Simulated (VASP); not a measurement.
# ZrPbO3 (Pnma) in VASP: further runs, part 2 of 2

VASP 6.6.1. Earlier steps stand in the parts before.

## (3) Single point, PBEsol (13.08 Å³/atom)

This run uses another cell than the first one, of 13.08 Å³/atom.

INCAR reads:

```
SYSTEM = ZrPbO3
PREC     = Accurate       ! precision mode
ENCUT    = 520            ! plane-wave cutoff, eV
EDIFF    = 1E-6           ! SCF threshold, eV
ISMEAR   = 0              ! smearing method
SIGMA    = 0.02           ! smearing width, eV
LREAL    = Auto         
LASPH    = .TRUE.         ! aspherical terms in the spheres
NELM     = 80             ! most SCF steps
ALGO     = Normal         ! electronic algorithm
ISIF     = 2              ! what is computed and relaxed
LWAVE    = .FALSE.        ! write WAVECAR
LCHARG   = .TRUE.         ! write CHGCAR
GGA      = PS             ! functional
LELF     = .TRUE.         ! ELF
LVHAR    = .TRUE.       
NBANDS   = 104            ! bands
```

KPOINTS reads:

```
regular mesh
0
G
  4 4 4
  0 0 0
```

POSCAR reads:

```
ZrPbO3
1.0
    5.6926317235      0.0000000000      0.0000000000
    0.0000000000      8.0533420253      0.0000000000
    0.0000000000      0.0000000000      5.7078379607
Zr Pb O
4 4 12
Direct
    0.0000000000      0.0000000000      0.0000000000
    0.0000000000      0.5000000000      0.0000000000
    0.5000000000      0.0000000000      0.5000000000
    0.5000000000      0.5000000000      0.5000000000
    0.5225026964      0.2500000000      0.0058225881
    0.0225026964      0.2500000000      0.4941774119
    0.9774973036      0.7500000000      0.5058225881
    0.4774973036      0.7500000000      0.9941774119
    0.0094066169      0.7500000000      0.0768478063
    0.2880418120      0.0399073536      0.2118244133
    0.2880418120      0.4600926464      0.2118244133
    0.7880418120      0.0399073536      0.2881755867
    0.7880418120      0.4600926464      0.2881755867
    0.5094066169      0.7500000000      0.4231521937
    0.4905933831      0.2500000000      0.5768478063
    0.2119581880      0.5399073536      0.7118244133
    0.2119581880      0.9600926464      0.7118244133
    0.7119581880      0.5399073536      0.7881755867
    0.7119581880      0.9600926464      0.7881755867
    0.9905933831      0.2500000000      0.9231521937
```

Potentials or basis: VASP PAW PBE potentials, release 64 (Zr_sv, Pb_d, O).

Started as:

```sh
> cat potpaw_PBE.64/Zr_sv/POTCAR potpaw_PBE.64/Pb_d/POTCAR potpaw_PBE.64/O/POTCAR > POTCAR
> mpirun -np 1 vasp_std > vasp.out
```

OUTCAR:

```text
SYSTEM = ZrPbO3
   PREC = Accurate
   ENCUT = 520
   EDIFF = 1E-6
   ISMEAR = 0
   LREAL = Auto
   LASPH = .TRUE.
   NELM = 80
   ISIF = 2
   GGA = PS

 ion  position               nearest neighbor table
   1  0.000  0.000  0.000-   9 2.06  20 2.06  19 2.06  10 2.06  12 2.07  17 2.07   5 3.38   8 3.38
                             7 3.47   6 3.47   7 3.52   6 3.52   5 3.59   8 3.59
   2  0.000  0.500  0.000-   9 2.06  20 2.06  18 2.06  11 2.06  13 2.07  16 2.07   5 3.38   8 3.38
                             7 3.47   6 3.47   7 3.52   6 3.52   5 3.59   8 3.59
   3  0.500  0.000  0.500-  14 2.06  15 2.06  12 2.06  17 2.06  10 2.07  19 2.07   6 3.38   7 3.38
                             5 3.47   8 3.47   5 3.52   8 3.52   6 3.59   7 3.59
   4  0.500  0.500  0.500-  14 2.06  15 2.06  13 2.06  16 2.06  11 2.07  18 2.07   6 3.38   7 3.38
                             5 3.47   8 3.47   5 3.52   8 3.52   6 3.59   7 3.59
   5  0.523  0.250  0.006-  10 2.45  11 2.45  15 2.46  20 2.71  12 2.78  13 2.78  19 2.86  18 2.86
                             1 3.38   2 3.38   3 3.47   4 3.47   3 3.52   4 3.52   1 3.59   2 3.59
   6  0.023  0.250  0.494-  12 2.45  13 2.45  20 2.46  15 2.71  10 2.78  11 2.78  17 2.86  16 2.86
                             3 3.38   4 3.38   1 3.47   2 3.47   1 3.52   2 3.52   3 3.59   4 3.59
   7  0.977  0.750  0.506-  16 2.45  17 2.45   9 2.46  14 2.71  18 2.78  19 2.78  13 2.86  12 2.86
[... 2718 lines left out ...]
 [... further k-points ...]

 [bands above 100 left out]

------------------------ aborting loop because EDIFF is reached ----------------------------------------

  FORCE on cell =-STRESS in cart. coord.  units (eV):
  Direction    XX          YY          ZZ          XY          YZ          ZX
  --------------------------------------------------------------------------------------
  -------------------------------------------------------------------------------------
  Total       19.6120457     19.6714458     19.6736927      0.0000000      0.0000000     -0.0000000
  in kB      120.0805343    120.4442290    120.4579858      0.0000000      0.0000000     -0.0000000
  external PRESSURE =     120.3275830 kB  Pullay stress =       0.0000000 kB

 VOLUME and BASIS-vectors are now :
 -----------------------------------------------------------------------------
  energy-cutoff  :      520.00
  volume of cell :      261.67
      direct lattice vectors                 reciprocal lattice vectors
     5.692631723  0.000000000  0.000000000     0.175665676  0.000000000  0.000000000
     0.000000000  8.053342025  0.000000000     0.000000000  0.124172051  0.000000000
     0.000000000  0.000000000  5.707837961     0.000000000  0.000000000  0.175197686

 POSITION                                       TOTAL-FORCE (eV/Angst)
 -----------------------------------------------------------------------------------
      0.00000      0.00000      0.00000         0.000000      0.000000      0.000000
      0.00000      4.02667      0.00000         0.000000      0.000000      0.000000
      2.84632      0.00000      2.85392         0.000000      0.000000      0.000000
      2.84632      4.02667      2.85392         0.000000      0.000000      0.000000
      2.97442      2.01334      0.03323         0.002977      0.000000     -0.008283
      0.12810      2.01334      2.82068         0.002977      0.000000      0.008283
[... 12 lines left out ...]
      4.05292      7.73195      4.49878        -0.010980     -0.006480      0.007435
      5.63908      2.01334      5.26920        -0.000267      0.000000     -0.001988
 -----------------------------------------------------------------------------------
    total drift:                               -0.000000      0.000000     -0.000000

  FREE ENERGIE OF THE ION-ELECTRON SYSTEM (eV)
  ---------------------------------------------------
  free  energy   TOTEN  =      -164.7427931581 eV

  energy  without entropy=     -164.7427931581  energy(sigma->0) =     -164.74279316
```

OSZICAR:

```text
N       E                     dE             d eps       ncg     rms          rms(c)
DAV:   1     0.279466872289E+04    0.27947E+04   -0.84443E+04  5616   0.199E+03
DAV:   2     0.341238669431E+03   -0.24534E+04   -0.23475E+04  6064   0.601E+02
DAV:   3    -0.147531552310E+03   -0.48877E+03   -0.46202E+03  6936   0.268E+02
DAV:   4    -0.190626701778E+03   -0.43095E+02   -0.42709E+02  8392   0.830E+01
DAV:   5    -0.193120256759E+03   -0.24936E+01   -0.24883E+01 10376   0.159E+01    0.627E+01
DAV:   6    -0.164713228837E+03    0.28407E+02   -0.15297E+02  8184   0.474E+01    0.279E+01
DAV:   7    -0.164792760026E+03   -0.79531E-01   -0.14888E+01  7168   0.120E+01    0.160E+01
DAV:   8    -0.164773381040E+03    0.19379E-01   -0.18739E+00  8928   0.535E+00    0.203E+00
DAV:   9    -0.164747841817E+03    0.25539E-01   -0.44176E-01  8488   0.259E+00    0.123E+00
DAV:  10    -0.164742650234E+03    0.51916E-02   -0.87019E-02  7488   0.156E+00    0.342E-01
DAV:  11    -0.164742777184E+03   -0.12695E-03   -0.58309E-03  7896   0.396E-01    0.681E-02
DAV:  12    -0.164742790038E+03   -0.12854E-04   -0.51116E-04  9136   0.112E-01    0.378E-02
DAV:  13    -0.164742796947E+03   -0.69088E-05   -0.11333E-04  8752   0.474E-02    0.143E-02
DAV:  14    -0.164742794003E+03    0.29435E-05   -0.13739E-05  7680   0.239E-02    0.688E-03
DAV:  15    -0.164742793158E+03    0.84507E-06   -0.23211E-06  4640   0.922E-03
   1 F= -.16474279E+03 E0= -.16474279E+03  d E =-.100518E-11
```

Wall time 26 min (1 thread of Oxide Virtual Turin-like, shared host); peak memory 0.57 GiB.

Results:

```yaml
Free_energy: -164.7428 eV
Pressure: 12.0 GPa
Largest_force: 0.015 eV/Å
Band_gap_on_the_k_mesh: 2.53 eV
```

Forces on the atoms (eV/Å):
```
Zr   0.000  0.000  0.000
Zr   0.000  0.000  0.000
Zr   0.000  0.000  0.000
Zr   0.000  0.000  0.000
Pb   0.003  0.000 -0.008
Pb   0.003  0.000  0.008
Pb  -0.003  0.000 -0.008
Pb  -0.003  0.000  0.008
O    0.000  0.000  0.002
O    0.011  0.006 -0.007
O    0.011 -0.006 -0.007
O    0.011  0.006  0.007
O    0.011 -0.006  0.007
O    0.000  0.000 -0.002
O    0.000  0.000  0.002
O   -0.011  0.006 -0.007
O   -0.011 -0.006 -0.007
O   -0.011  0.006  0.007
O   -0.011 -0.006  0.007
O    0.000  0.000 -0.002
```

Levels at points of the mesh, in eV from the valence-band top:
```
           k point  band 86  band 87  band 88  band 89  band 90  band 91
(0.00, 0.00, 0.00)    -0.94    -0.85     0.00     2.53     3.05     3.07
(0.50, 0.00, 0.00)    -0.98    -0.23    -0.23     3.68     3.68     3.76
(0.00, 0.50, 0.00)    -1.05    -0.67    -0.67     3.04     3.04     3.88
(0.50, 0.50, 0.00)    -0.80    -0.80    -0.80     3.15     3.15     3.15
(0.00, 0.00, 0.50)    -1.14    -0.54    -0.54     3.83     3.83     3.94
(0.50, 0.00, 0.50)    -1.22    -0.02    -0.02     2.93     2.93     3.03
(0.00, 0.50, 0.50)    -1.00    -0.97    -0.97     3.19     3.19     3.29
(0.50, 0.50, 0.50)    -0.62    -0.62    -0.62     3.46     3.46     3.46
```

Caveat: the cell stands under pressure; the PAW data sets were made with another functional, which shifts forces and pressure a little; spin-orbit coupling is left out, which moves the levels of the heavy elements. A k mesh can miss the band edges.

## (4) Single point, PBEsol (12.67 Å³/atom)

This run uses another cell than the first one, of 12.67 Å³/atom.

INCAR reads:

```
ALGO = Normal ; EDIFF = 1E-6
ENCUT = 520 ; GGA = PS
ISIF = 2 ; ISMEAR = 0
LASPH = True ; LCHARG = True
LELF = True ; LREAL = Auto
LVHAR = True ; LWAVE = False
NBANDS = 104 ; NELM = 80
PREC = Accurate ; SIGMA = 0.02
```

KPOINTS reads:

```
k-points
0
Gamma
  4 4 4
```

POSCAR reads:

```
ZrPbO3
1.0
    5.6189502586      0.0000000000      0.0000000000
    0.0000000000      7.9808838271      0.0000000000
    0.0000000000      0.0000000000      5.6489564967
Zr Pb O
4 4 12
Direct
    0.0000000000      0.0000000000      0.0000000000
    0.0000000000      0.5000000000      0.0000000000
    0.5000000000      0.0000000000      0.5000000000
    0.5000000000      0.5000000000      0.5000000000
    0.5246035993      0.2500000000      0.0050263701
    0.0246035993      0.2500000000      0.4949736299
    0.9753964007      0.7500000000      0.5050263701
    0.4753964007      0.7500000000      0.9949736299
    0.0069813178      0.7500000000      0.0779475899
    0.2919476763      0.0398662928      0.2081362713
    0.2919476763      0.4601337072      0.2081362713
    0.7919476763      0.0398662928      0.2918637287
    0.7919476763      0.4601337072      0.2918637287
    0.5069813178      0.7500000000      0.4220524101
    0.4930186822      0.2500000000      0.5779475899
    0.2080523237      0.5398662928      0.7081362713
    0.2080523237      0.9601337072      0.7081362713
    0.7080523237      0.5398662928      0.7918637287
    0.7080523237      0.9601337072      0.7918637287
    0.9930186822      0.2500000000      0.9220524101
```

Started as:

```sh
> cat potpaw_PBE.64/Zr_sv/POTCAR potpaw_PBE.64/Pb_d/POTCAR potpaw_PBE.64/O/POTCAR > POTCAR
> mpirun -np 1 vasp_std > vasp.out
```

Wall time 25 min (1 thread of Oxide Virtual Turin-like, shared host); peak memory 0.56 GiB.

Results (log left out):

```yaml
Free_energy: -163.9183 eV
Pressure: 19.4 GPa
Largest_force: 0.015 eV/Å
Band_gap_on_the_k_mesh: 2.47 eV
```

Forces in eV/Å, atoms in the order of the input:
```
Zr   0.000  0.000  0.000
Zr   0.000  0.000  0.000
Zr   0.000  0.000  0.000
Zr   0.000  0.000  0.000
Pb   0.003  0.000  0.000
Pb   0.003  0.000  0.000
Pb  -0.003  0.000  0.000
Pb  -0.003  0.000  0.000
O    0.008  0.000  0.013
O    0.008  0.005 -0.007
O    0.008 -0.005 -0.007
O    0.008  0.005  0.007
O    0.008 -0.005  0.007
O    0.008  0.000 -0.013
O   -0.008  0.000  0.013
O   -0.008  0.005 -0.007
O   -0.008 -0.005 -0.007
O   -0.008  0.005  0.007
O   -0.008 -0.005  0.007
O   -0.008  0.000 -0.013
```

Stress tensor (GPa, compression positive):
```
19.42  0.00  0.00
 0.00 19.40  0.00
 0.00  0.00 19.50
```

Levels at points of the mesh, in eV from the valence-band top:
```tsv
k point	band 86	band 87	band 88	band 89	band 90	band 91
(0.00, 0.00, 0.00)	-1.03	-0.95	0.00	2.47	2.97	2.99
(0.50, 0.00, 0.00)	-1.12	-0.25	-0.25	3.61	3.61	3.71
(0.00, 0.50, 0.00)	-1.13	-0.77	-0.77	2.97	2.97	3.81
(0.50, 0.50, 0.00)	-0.88	-0.88	-0.88	3.08	3.08	3.08
(0.00, 0.00, 0.50)	-1.22	-0.60	-0.60	3.75	3.75	3.90
(0.50, 0.00, 0.50)	-1.25	-0.06	-0.06	2.90	2.90	2.92
(0.00, 0.50, 0.50)	-1.05	-1.04	-1.04	3.16	3.16	3.25
(0.50, 0.50, 0.50)	-0.65	-0.65	-0.65	3.41	3.41	3.41
```

Caveat: the cell stands under pressure; the PAW data sets were made with another functional, which shifts forces and pressure a little; spin-orbit coupling is left out, which moves the levels of the heavy elements.

## (5) Overview

| cell | gap on the mesh (eV) | pressure (GPa) | largest force (eV/Å) |
| --- | --- | --- | --- |
| a = 5.542, b = 7.897, c = 5.598 Å, 20 atoms, atomic positions A | 2.34 | 28.1 | 0.01 |
| a = 5.693, b = 8.053, c = 5.708 Å, 20 atoms, atomic positions B | 2.53 | 12.0 | 0.01 |
| a = 5.619, b = 7.981, c = 5.649 Å, 20 atoms, atomic positions C | 2.47 | 19.4 | 0.01 |

Alike in all rows: task single point; level PBEsol; potentials or basis VASP PAW PBE potentials, release 64 (Zr_sv, Pb_d, O); no spin polarisation; k mesh 4 × 4 × 4; cutoff (eV) 520; smearing gaussian 0.02 eV.

Caveats: the cell stands under pressure; the PAW data sets were made with another functional, which shifts forces and pressure a little; spin-orbit coupling is left out, which moves the levels of the heavy elements.

Total energies depend on the potentials used, so only differences within one code and one set of settings carry meaning.
